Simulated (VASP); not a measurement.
# YbRh (Pm-3m) in VASP: a series of runs, part 2 of 3

VASP 6.6.1.

## 4. Single point, LDA

This run uses another cell than the first one, of 17.50 Å³/atom.

Input file INCAR:

```
SYSTEM = YbRh
ALGO     = Normal         ! electronic algorithm
EDIFF    = 1E-7           ! SCF threshold, eV
ENCUT    = 520            ! plane-wave cutoff, eV
GGA      = CA             ! functional
ISIF     = 2              ! what is computed and relaxed
ISMEAR   = -1             ! smearing method
LASPH    = .True.         ! aspherical terms in the spheres
LCHARG   = .True.         ! write CHGCAR
LELF     = .True.         ! ELF
LREAL    = .False.        ! projectors in reciprocal space
LVHAR    = .True.       
LWAVE    = .False.        ! write WAVECAR
NBANDS   = 26             ! bands
NELM     = 100            ! most SCF steps
PREC     = Accurate       ! precision mode
SIGMA    = 0.1            ! smearing width, eV
```

Input file KPOINTS:

```
k-points
0
Gamma
  8 8 8
  0 0 0
```

Input file POSCAR:

```
YbRh
1.0
    3.2710272660      0.0000000000      0.0000000000
    0.0000000000      3.2710272660      0.0000000000
    0.0000000000      0.0000000000      3.2710272660
Yb Rh
1 1
Direct
    0.5000000000      0.5000000000      0.5000000000
    0.0000000000      0.0000000000      0.0000000000
```

Potentials or basis: VASP PAW PBE potentials, release 64 (Yb, Rh_pv).

Run with:

```
cat potpaw_PBE.64/Yb/POTCAR potpaw_PBE.64/Rh_pv/POTCAR > POTCAR
mpirun -np 1 vasp_std > vasp.out
```

OUTCAR:

```text
SYSTEM = YbRh
   EDIFF = 1E-7
   ENCUT = 520
   GGA = CA
   ISIF = 2
   ISMEAR = -1
   LASPH = .True.
   LREAL = .False.
   NELM = 100
   PREC = Accurate

 ion  position               nearest neighbor table
   1  0.500  0.500  0.500-   2 2.83   2 2.83   2 2.83   2 2.83   2 2.83   2 2.83   2 2.83   2 2.83

   2  0.000  0.000  0.000-   1 2.83   1 2.83   1 2.83   1 2.83   1 2.83   1 2.83   1 2.83   1 2.83

  LATTYP: Found a simple cubic cell.
 ALAT       =     3.2710272660

  Lattice vectors:

 A1 = (   3.2710272660,   0.0000000000,   0.0000000000)
 A2 = (   0.0000000000,   3.2710272660,   0.0000000000)
 A3 = (   0.0000000000,   0.0000000000,   3.2710272660)

Analysis of symmetry for initial positions (statically):
=====================================================================
 Subroutine PRICEL returns:
 Original cell was already a primitive cell.

 Routine SETGRP: Setting up the symmetry group for a
 simple cubic supercell.

 Subroutine GETGRP returns: Found 48 space group operations
 (whereof 48 operations were pure point group operations)
 out of a pool of 48 trial point group operations.

The static configuration has the point symmetry O_h .

Analysis of symmetry for dynamics (positions and initial velocities):
=====================================================================
 Subroutine PRICEL returns:
 Original cell was already a primitive cell.

 Routine SETGRP: Setting up the symmetry group for a
 simple cubic supercell.

 Subroutine GETGRP returns: Found 48 space group operations
 (whereof 48 operations were pure point group operations)
 out of a pool of 48 trial point group operations.

The dynamic configuration has the point symmetry O_h .

 Subroutine INISYM returns: Found 48 space group operations
[... 107 lines left out ...]
   PSTRESS=    0.0 pullay stress
   NELECT =      39.0000    total number of electrons
   NUPDOWN=      -1.0000    fix difference up-down
   EMIN   =  10.00;   EMAX   =-10.00  energy-range for DOS
   EFERMI =   0.00;   METHOD = LEGACY
   ISMEAR =    -1;   SIGMA  =   0.10  broadening in eV -4-tet -1-fermi 0-gaus
   EFERMI_NEDOS =   21; number of points for ismear=-14 and -15
   IALGO  =     38    algorithm
   IMIX   =      4    mixing-type and parameters
     AMIX     =   0.40;   BMIX     =  1.00
     AMIX_MAG =   1.60;   BMIX_MAG =  1.00
  volume/ion in A,a.u.               =      17.50       118.09
  Fermi-wavevector in a.u.,A,eV,Ry     =   1.697249  3.207335 39.193675  2.880654
  Thomas-Fermi vector in A             =   2.777964
   LORBIT       =      0    0 simple, 1 ext, 2 COOP (PROOUT), +10 PAW based schemes
   GGA     = CA    functional components
   LHFCALC =     F    Hartree Fock is set to
   AEXX    =    0.0000 exact exchange contribution
   IVDW    =     0    specifies the selected vdW correction
   LEPSILON=     F    determine dielectric tensor
   LRPA    =     F    only Hartree local field effects (RPA)
 non-spin polarized calculation
  energy-cutoff  :      520.00
  volume of cell :       35.00
 maximum number of plane-waves:       968
   NGX = 13   NGY = 13   NGZ = 13

 number of electron      38.9999997 magnetization

 Free energy of the ion-electron system (eV)
  ---------------------------------------------------
  ext. energy  EPLUGINS =         0.00000000
  ---------------------------------------------------
  free energy    TOTEN  =       -14.16568912 eV

  energy without entropy =      -14.00901904  energy(sigma->0) =      -14.08735408

 E-fermi :   6.0026     XC(G=0): -13.2116

 val. band max:        5.9301009163   @ k =   0.3750   0.0000   0.0000
 cond. band min:       6.0034134704   @ k =   0.5000   0.0000   0.0000
 fundamental gap:      0.0733125541
 Fermi energy:         6.0025850054

 k-point     1 :       0.0000    0.0000    0.0000
  band No.  band energies     occupation
      1     -44.8298      2.00000
      2     -39.5432      2.00000
      3     -39.5432      2.00000
      4     -39.5432      2.00000
      5     -17.0332      2.00000
      6     -17.0332      2.00000
[... 685 lines left out ...]
     25      13.6432      0.00000
     26      15.9060      0.00000

 [... further k-points ...]

------------------------ aborting loop because EDIFF is reached ----------------------------------------

  FORCE on cell =-STRESS in cart. coord.  units (eV):
  Direction    XX          YY          ZZ          XY          YZ          ZX
  --------------------------------------------------------------------------------------
  -------------------------------------------------------------------------------------
  Total        0.5760099      0.5760099      0.5760099     -0.0000000      0.0000000     -0.0000000
  in kB       26.3686564     26.3686564     26.3686564     -0.0000000      0.0000000     -0.0000000
  external PRESSURE =      26.3686564 kB  Pullay stress =       0.0000000 kB

 VOLUME and BASIS-vectors are now :
 -----------------------------------------------------------------------------
  energy-cutoff  :      520.00
  volume of cell :       35.00
      direct lattice vectors                 reciprocal lattice vectors
     3.271027266  0.000000000  0.000000000     0.305714358  0.000000000  0.000000000
     0.000000000  3.271027266  0.000000000     0.000000000  0.305714358  0.000000000
     0.000000000  0.000000000  3.271027266     0.000000000  0.000000000  0.305714358

 POSITION                                       TOTAL-FORCE (eV/Angst)
 -----------------------------------------------------------------------------------
      1.63551      1.63551      1.63551         0.000000      0.000000      0.000000
      0.00000      0.00000      0.00000         0.000000      0.000000      0.000000
 -----------------------------------------------------------------------------------
    total drift:                                0.000000      0.000000     -0.000000

  FREE ENERGIE OF THE ION-ELECTRON SYSTEM (eV)
  ---------------------------------------------------
  free  energy   TOTEN  =       -14.1656891192 eV

  energy  without entropy=      -14.0090190352  energy(sigma->0) =      -14.08735408
```

Wall time 73 s (1 thread of Intel Xeon 8259CL, shared host); peak memory 0.16 GiB.

What came out:

* Free energy: -14.1657 eV
* Pressure: 2.6 GPa
* Band gap on the k mesh: zero (an odd number of electrons rules out a gap without spin polarisation)

Levels at points of the mesh, in eV from the Fermi level:
| k point | band 18 | band 19 | band 20 | band 21 | band 22 | band 23 |
| --- | --- | --- | --- | --- | --- | --- |
| (0.00, 0.00, 0.00) | -0.49 | -0.49 | -0.48 | 3.61 | 3.61 | 8.52 |
| (0.50, 0.00, 0.00) | -0.18 | -0.18 | 0.00 | 1.25 | 1.44 | 3.78 |
| (0.50, 0.50, 0.00) | -0.39 | -0.35 | 0.97 | 2.78 | 2.78 | 4.35 |
| (0.50, 0.50, 0.50) | -0.30 | -0.30 | -0.30 | -0.30 | -0.30 | 6.75 |

Caveat: the PAW data sets were made with another functional, which shifts forces and pressure a little; spin-orbit coupling is left out, which moves the levels of the heavy elements.

(Part 2 of 3 ends here.)

The gap in the log of VASP goes by the Fermi energy; the results here count the filled bands.